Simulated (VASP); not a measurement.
# YZn (Pm-3m) in VASP: single point with r2SCAN

Aim: the single point of YZn with r2SCAN.

Everything below comes from runs of VASP 6.6.1. Logs are shortened: lines on timing, memory, paths and dates and some standing lists are left out, and cuts for length are marked.

## (1) The cell of the first run

It takes space group Pm-3m (No. 221, cubic). The conventional cell has a = 3.565 Å, b = 3.565 Å, c = 3.565 Å, α = 90.00°, β = 90.00°, γ = 90.00°. Y (site symmetry m-3m) has 8 Zn at 3.09 Å and 6 Y at 3.56 Å within 4.1 Å. Within 4.1 Å of Zn (site symmetry m-3m) lie 8 Y at 3.09 Å and 6 Zn at 3.56 Å.

## (2) Single point, r2SCAN

File POSCAR:

```
YZn
1.0
    3.5648695622      0.0000000000      0.0000000000
    0.0000000000      3.5648695622      0.0000000000
    0.0000000000      0.0000000000      3.5648695622
Y Zn
1 1
Direct
    0.0000000000      0.0000000000      0.0000000000
    0.5000000000      0.5000000000      0.5000000000
```

File INCAR.step1:

```
SYSTEM = YZn
  ALGO = Normal
  EDIFF = 1E-5
  ENCUT = 550
  GGA = PE
  GGA_COMPAT = .FALSE.
  ISMEAR = -1
  LASPH = .TRUE.
  LCHARG = .FALSE.
  LREAL = .FALSE.
  LWAVE = .TRUE.
  NBANDS = 18
  NELM = 120
  PREC = Accurate
  SIGMA = 0.1
```

File INCAR.step2:

```
SYSTEM = YZn
  ALGO = Normal
  EDIFF = 1E-6
  ENCUT = 550
  GGA_COMPAT = .FALSE.
  ISIF = 2
  ISMEAR = -1
  ISTART = 1
  LASPH = .TRUE.
  LCHARG = .TRUE.
  LELF = .TRUE.
  LMIXTAU = .TRUE.
  LREAL = .FALSE.
  LVHAR = .TRUE.
  LWAVE = .FALSE.
  METAGGA = R2SCAN
  NBANDS = 18
  NELM = 120
  PREC = Accurate
  SIGMA = 0.1
```

File KPOINTS:

```
k-points
0
G
  10 10 10
  0 0 0
```

Potentials or basis: VASP PAW PBE potentials, release 64 (Y_sv, Zn).

The run is started by

```sh
$ cat potpaw_PBE.64/Y_sv/POTCAR potpaw_PBE.64/Zn/POTCAR > POTCAR
$ cp INCAR.step1 INCAR
$ mpirun -np 1 vasp_std > vasp.out
$ cp INCAR.step2 INCAR
$ mpirun -np 1 vasp_std > vasp.out
```

OUTCAR:

```text
SYSTEM = YZn
   EDIFF = 1E-6
   ENCUT = 550
   ISIF = 2
   ISMEAR = -1
   ISTART = 1
   LASPH = .TRUE.
   LREAL = .FALSE.
   METAGGA = R2SCAN
   NELM = 120
   PREC = Accurate

 ion  position               nearest neighbor table
   1  0.000  0.000  0.000-   2 3.09   2 3.09   2 3.09   2 3.09   2 3.09   2 3.09   2 3.09   2 3.09

   2  0.500  0.500  0.500-   1 3.09   1 3.09   1 3.09   1 3.09   1 3.09   1 3.09   1 3.09   1 3.09

  LATTYP: Found a simple cubic cell.
 ALAT       =     3.5648695622

  Lattice vectors:

 A1 = (   3.5648695622,   0.0000000000,   0.0000000000)
 A2 = (   0.0000000000,   3.5648695622,   0.0000000000)
 A3 = (   0.0000000000,   0.0000000000,   3.5648695622)

Analysis of symmetry for initial positions (statically):
=====================================================================
 Subroutine PRICEL returns:
 Original cell was already a primitive cell.

 Routine SETGRP: Setting up the symmetry group for a
 simple cubic supercell.

 Subroutine GETGRP returns: Found 48 space group operations
 (whereof 48 operations were pure point group operations)
 out of a pool of 48 trial point group operations.

The static configuration has the point symmetry O_h .

Analysis of symmetry for dynamics (positions and initial velocities):
=====================================================================
 Subroutine PRICEL returns:
 Original cell was already a primitive cell.

 Routine SETGRP: Setting up the symmetry group for a
 simple cubic supercell.

 Subroutine GETGRP returns: Found 48 space group operations
 (whereof 48 operations were pure point group operations)
 out of a pool of 48 trial point group operations.

The dynamic configuration has the point symmetry O_h .

 Subroutine INISYM returns: Found 48 space group operations
 (whereof 48 operations are pure point group operations),
 and found     1 'primitive' translations

----------------------------------------------------------------------------------------

                                     Primitive cell

  volume of cell :      45.3034

  direct lattice vectors                    reciprocal lattice vectors
     3.564869562  0.000000000  0.000000000     0.280515172  0.000000000  0.000000000
     0.000000000  3.564869562  0.000000000     0.000000000  0.280515172  0.000000000
     0.000000000  0.000000000  3.564869562     0.000000000  0.000000000  0.280515172

  length of vectors
     3.564869562  3.564869562  3.564869562     0.280515172  0.280515172  0.280515172

  position of ions in fractional coordinates (direct lattice)
[... 78 lines left out ...]
   NELM   =    120;   NELMIN=  2; NELMDL=  0     # of ELM steps
   EDIFF  = 0.1E-05   stopping-criterion for ELM
   LREAL  =      F    real-space projection
   EDIFFG = 0.1E-04   stopping-criterion for IOM
   NSW    =      0    number of steps for IOM
   IBRION =     -1    ionic relax: 0-MD 1-quasi-New 2-CG
   NFREE  =      0    steps in history (QN), initial steepest desc. (CG)
   ISIF   =      2    stress and relaxation
   ISYM   =      2    0-nonsym 1-usesym 2-fastsym
   POTIM  = 0.5000    time-step for ionic-motion
   TEBEG  =    0.0;   TEEND  =   0.0 temperature during run
   PSTRESS=    0.0 pullay stress
   NELECT =      23.0000    total number of electrons
   NUPDOWN=      -1.0000    fix difference up-down
   EMIN   =  10.00;   EMAX   =-10.00  energy-range for DOS
   EFERMI =   0.00;   METHOD = LEGACY
   ISMEAR =    -1;   SIGMA  =   0.10  broadening in eV -4-tet -1-fermi 0-gaus
   EFERMI_NEDOS =   21; number of points for ismear=-14 and -15
   IALGO  =     38    algorithm
   IMIX   =      4    mixing-type and parameters
     AMIX     =   0.40;   BMIX     =  1.00
     AMIX_MAG =   1.60;   BMIX_MAG =  1.00
  volume/ion in A,a.u.               =      22.65       152.86
  Fermi-wavevector in a.u.,A,eV,Ry     =   1.305992  2.467967 23.206297  1.705615
  Thomas-Fermi vector in A             =   2.436824
   LORBIT       =      0    0 simple, 1 ext, 2 COOP (PROOUT), +10 PAW based schemes
   METAGGA = R2SCAN    functional components
   LHFCALC =     F    Hartree Fock is set to
   AEXX    =    0.0000 exact exchange contribution
   IVDW    =     0    specifies the selected vdW correction
   LEPSILON=     F    determine dielectric tensor
   LRPA    =     F    only Hartree local field effects (RPA)
 non-spin polarized calculation
  energy-cutoff  :      550.00
  volume of cell :       45.30
 maximum number of plane-waves:      1357
 NGX is ok and might be reduce to    28
   NGX = 13   NGY = 13   NGZ = 13

 number of electron      23.0000000 magnetization

 Free energy of the ion-electron system (eV)
  ---------------------------------------------------
  ext. energy  EPLUGINS =         0.00000000
  ---------------------------------------------------
  free energy    TOTEN  =       -30.01974805 eV

  energy without entropy =      -29.96302671  energy(sigma->0) =      -29.99138738

 E-fermi :   3.2297     XC(G=0): -11.1829

 val. band max:        3.2140972129   @ k =   0.4000   0.2000   0.2000
 cond. band min:       3.2371541024   @ k =   0.2000   0.2000   0.2000
 fundamental gap:      0.0230568895
 Fermi energy:         3.2296803334

 k-point     1 :       0.0000    0.0000    0.0000
  band No.  band energies     occupation
      1     -41.0878      2.00000
      2     -20.2767      2.00000
      3     -20.2767      2.00000
      4     -20.2767      2.00000
      5      -4.2095      2.00000
      6      -4.1678      2.00000
[... 481 lines left out ...]
      5      -4.0984      2.00000
      6      -4.0297      2.00000
[... 10 lines left out ...]
     17      10.7553      0.00000
     18      11.4169      0.00000

 [... further k-points ...]

------------------------ aborting loop because EDIFF is reached ----------------------------------------

  FORCE on cell =-STRESS in cart. coord.  units (eV):
  Direction    XX          YY          ZZ          XY          YZ          ZX
  --------------------------------------------------------------------------------------
  -------------------------------------------------------------------------------------
  Total        0.0128852      0.0128852      0.0128852     -0.0000000      0.0000000     -0.0000000
  in kB        0.4556911      0.4556911      0.4556911     -0.0000000      0.0000000     -0.0000000
  external PRESSURE =       0.4556911 kB  Pullay stress =       0.0000000 kB

 VOLUME and BASIS-vectors are now :
 -----------------------------------------------------------------------------
  energy-cutoff  :      550.00
  volume of cell :       45.30
      direct lattice vectors                 reciprocal lattice vectors
     3.564869562  0.000000000  0.000000000     0.280515172  0.000000000  0.000000000
     0.000000000  3.564869562  0.000000000     0.000000000  0.280515172  0.000000000
     0.000000000  0.000000000  3.564869562     0.000000000  0.000000000  0.280515172

 POSITION                                       TOTAL-FORCE (eV/Angst)
 -----------------------------------------------------------------------------------
      0.00000      0.00000      0.00000         0.000000      0.000000      0.000000
      1.78243      1.78243      1.78243         0.000000      0.000000      0.000000
 -----------------------------------------------------------------------------------
    total drift:                                0.000000      0.000000      0.000000

  FREE ENERGIE OF THE ION-ELECTRON SYSTEM (eV)
  ---------------------------------------------------
  free  energy   TOTEN  =       -30.0197480525 eV

  energy  without entropy=      -29.9630267096  energy(sigma->0) =      -29.99138738
```

OUTCAR.step1:

```text
SYSTEM = YZn
   EDIFF = 1E-5
   ENCUT = 550
   GGA = PE
   ISMEAR = -1
   LASPH = .TRUE.
   LREAL = .FALSE.
[... 725 lines left out ...]
      0.00000      0.00000      0.00000         0.000000      0.000000      0.000000
      1.78243      1.78243      1.78243         0.000000      0.000000      0.000000
 -----------------------------------------------------------------------------------
    total drift:                                0.000000      0.000000      0.000000

  FREE ENERGIE OF THE ION-ELECTRON SYSTEM (eV)
  ---------------------------------------------------
  free  energy   TOTEN  =        -8.3131057093 eV

  energy  without entropy=       -8.2442684804  energy(sigma->0) =       -8.27868709
```

Run time: 2.1 min. Hardware: 1 thread of Intel Xeon 8481C, shared host; peak memory 0.22 GiB.

What came out:

```
Free energy            : -30.0197 eV
Pressure               : 0.0 GPa
Band gap on the k mesh : zero (an odd number of electrons rules out a gap without spin polarisation)
```

Levels at points of the mesh, in eV from the Fermi level:
| k point | band 9 | band 10 | band 11 | band 12 | band 13 | band 14 | band 15 | band 16 |
| --- | --- | --- | --- | --- | --- | --- | --- | --- |
| (0.00, 0.00, 0.00) | -7.18 | -7.18 | 0.08 | 0.08 | 4.58 | 4.58 | 4.58 | 4.88 |
| (0.50, 0.00, 0.00) | -7.15 | -4.39 | -3.53 | 0.61 | 1.57 | 1.57 | 4.72 | 5.96 |
| (0.50, 0.50, 0.00) | -7.04 | -4.16 | -0.36 | -0.36 | 0.36 | 3.03 | 3.03 | 5.89 |
| (0.50, 0.50, 0.50) | -7.04 | -2.04 | -2.04 | -2.04 | -0.41 | 5.44 | 5.44 | 5.44 |

Caveat: the PAW data sets were made with another functional, which shifts forces and pressure a little.

The gap in the log of VASP goes by the Fermi energy; the results here count the filled bands.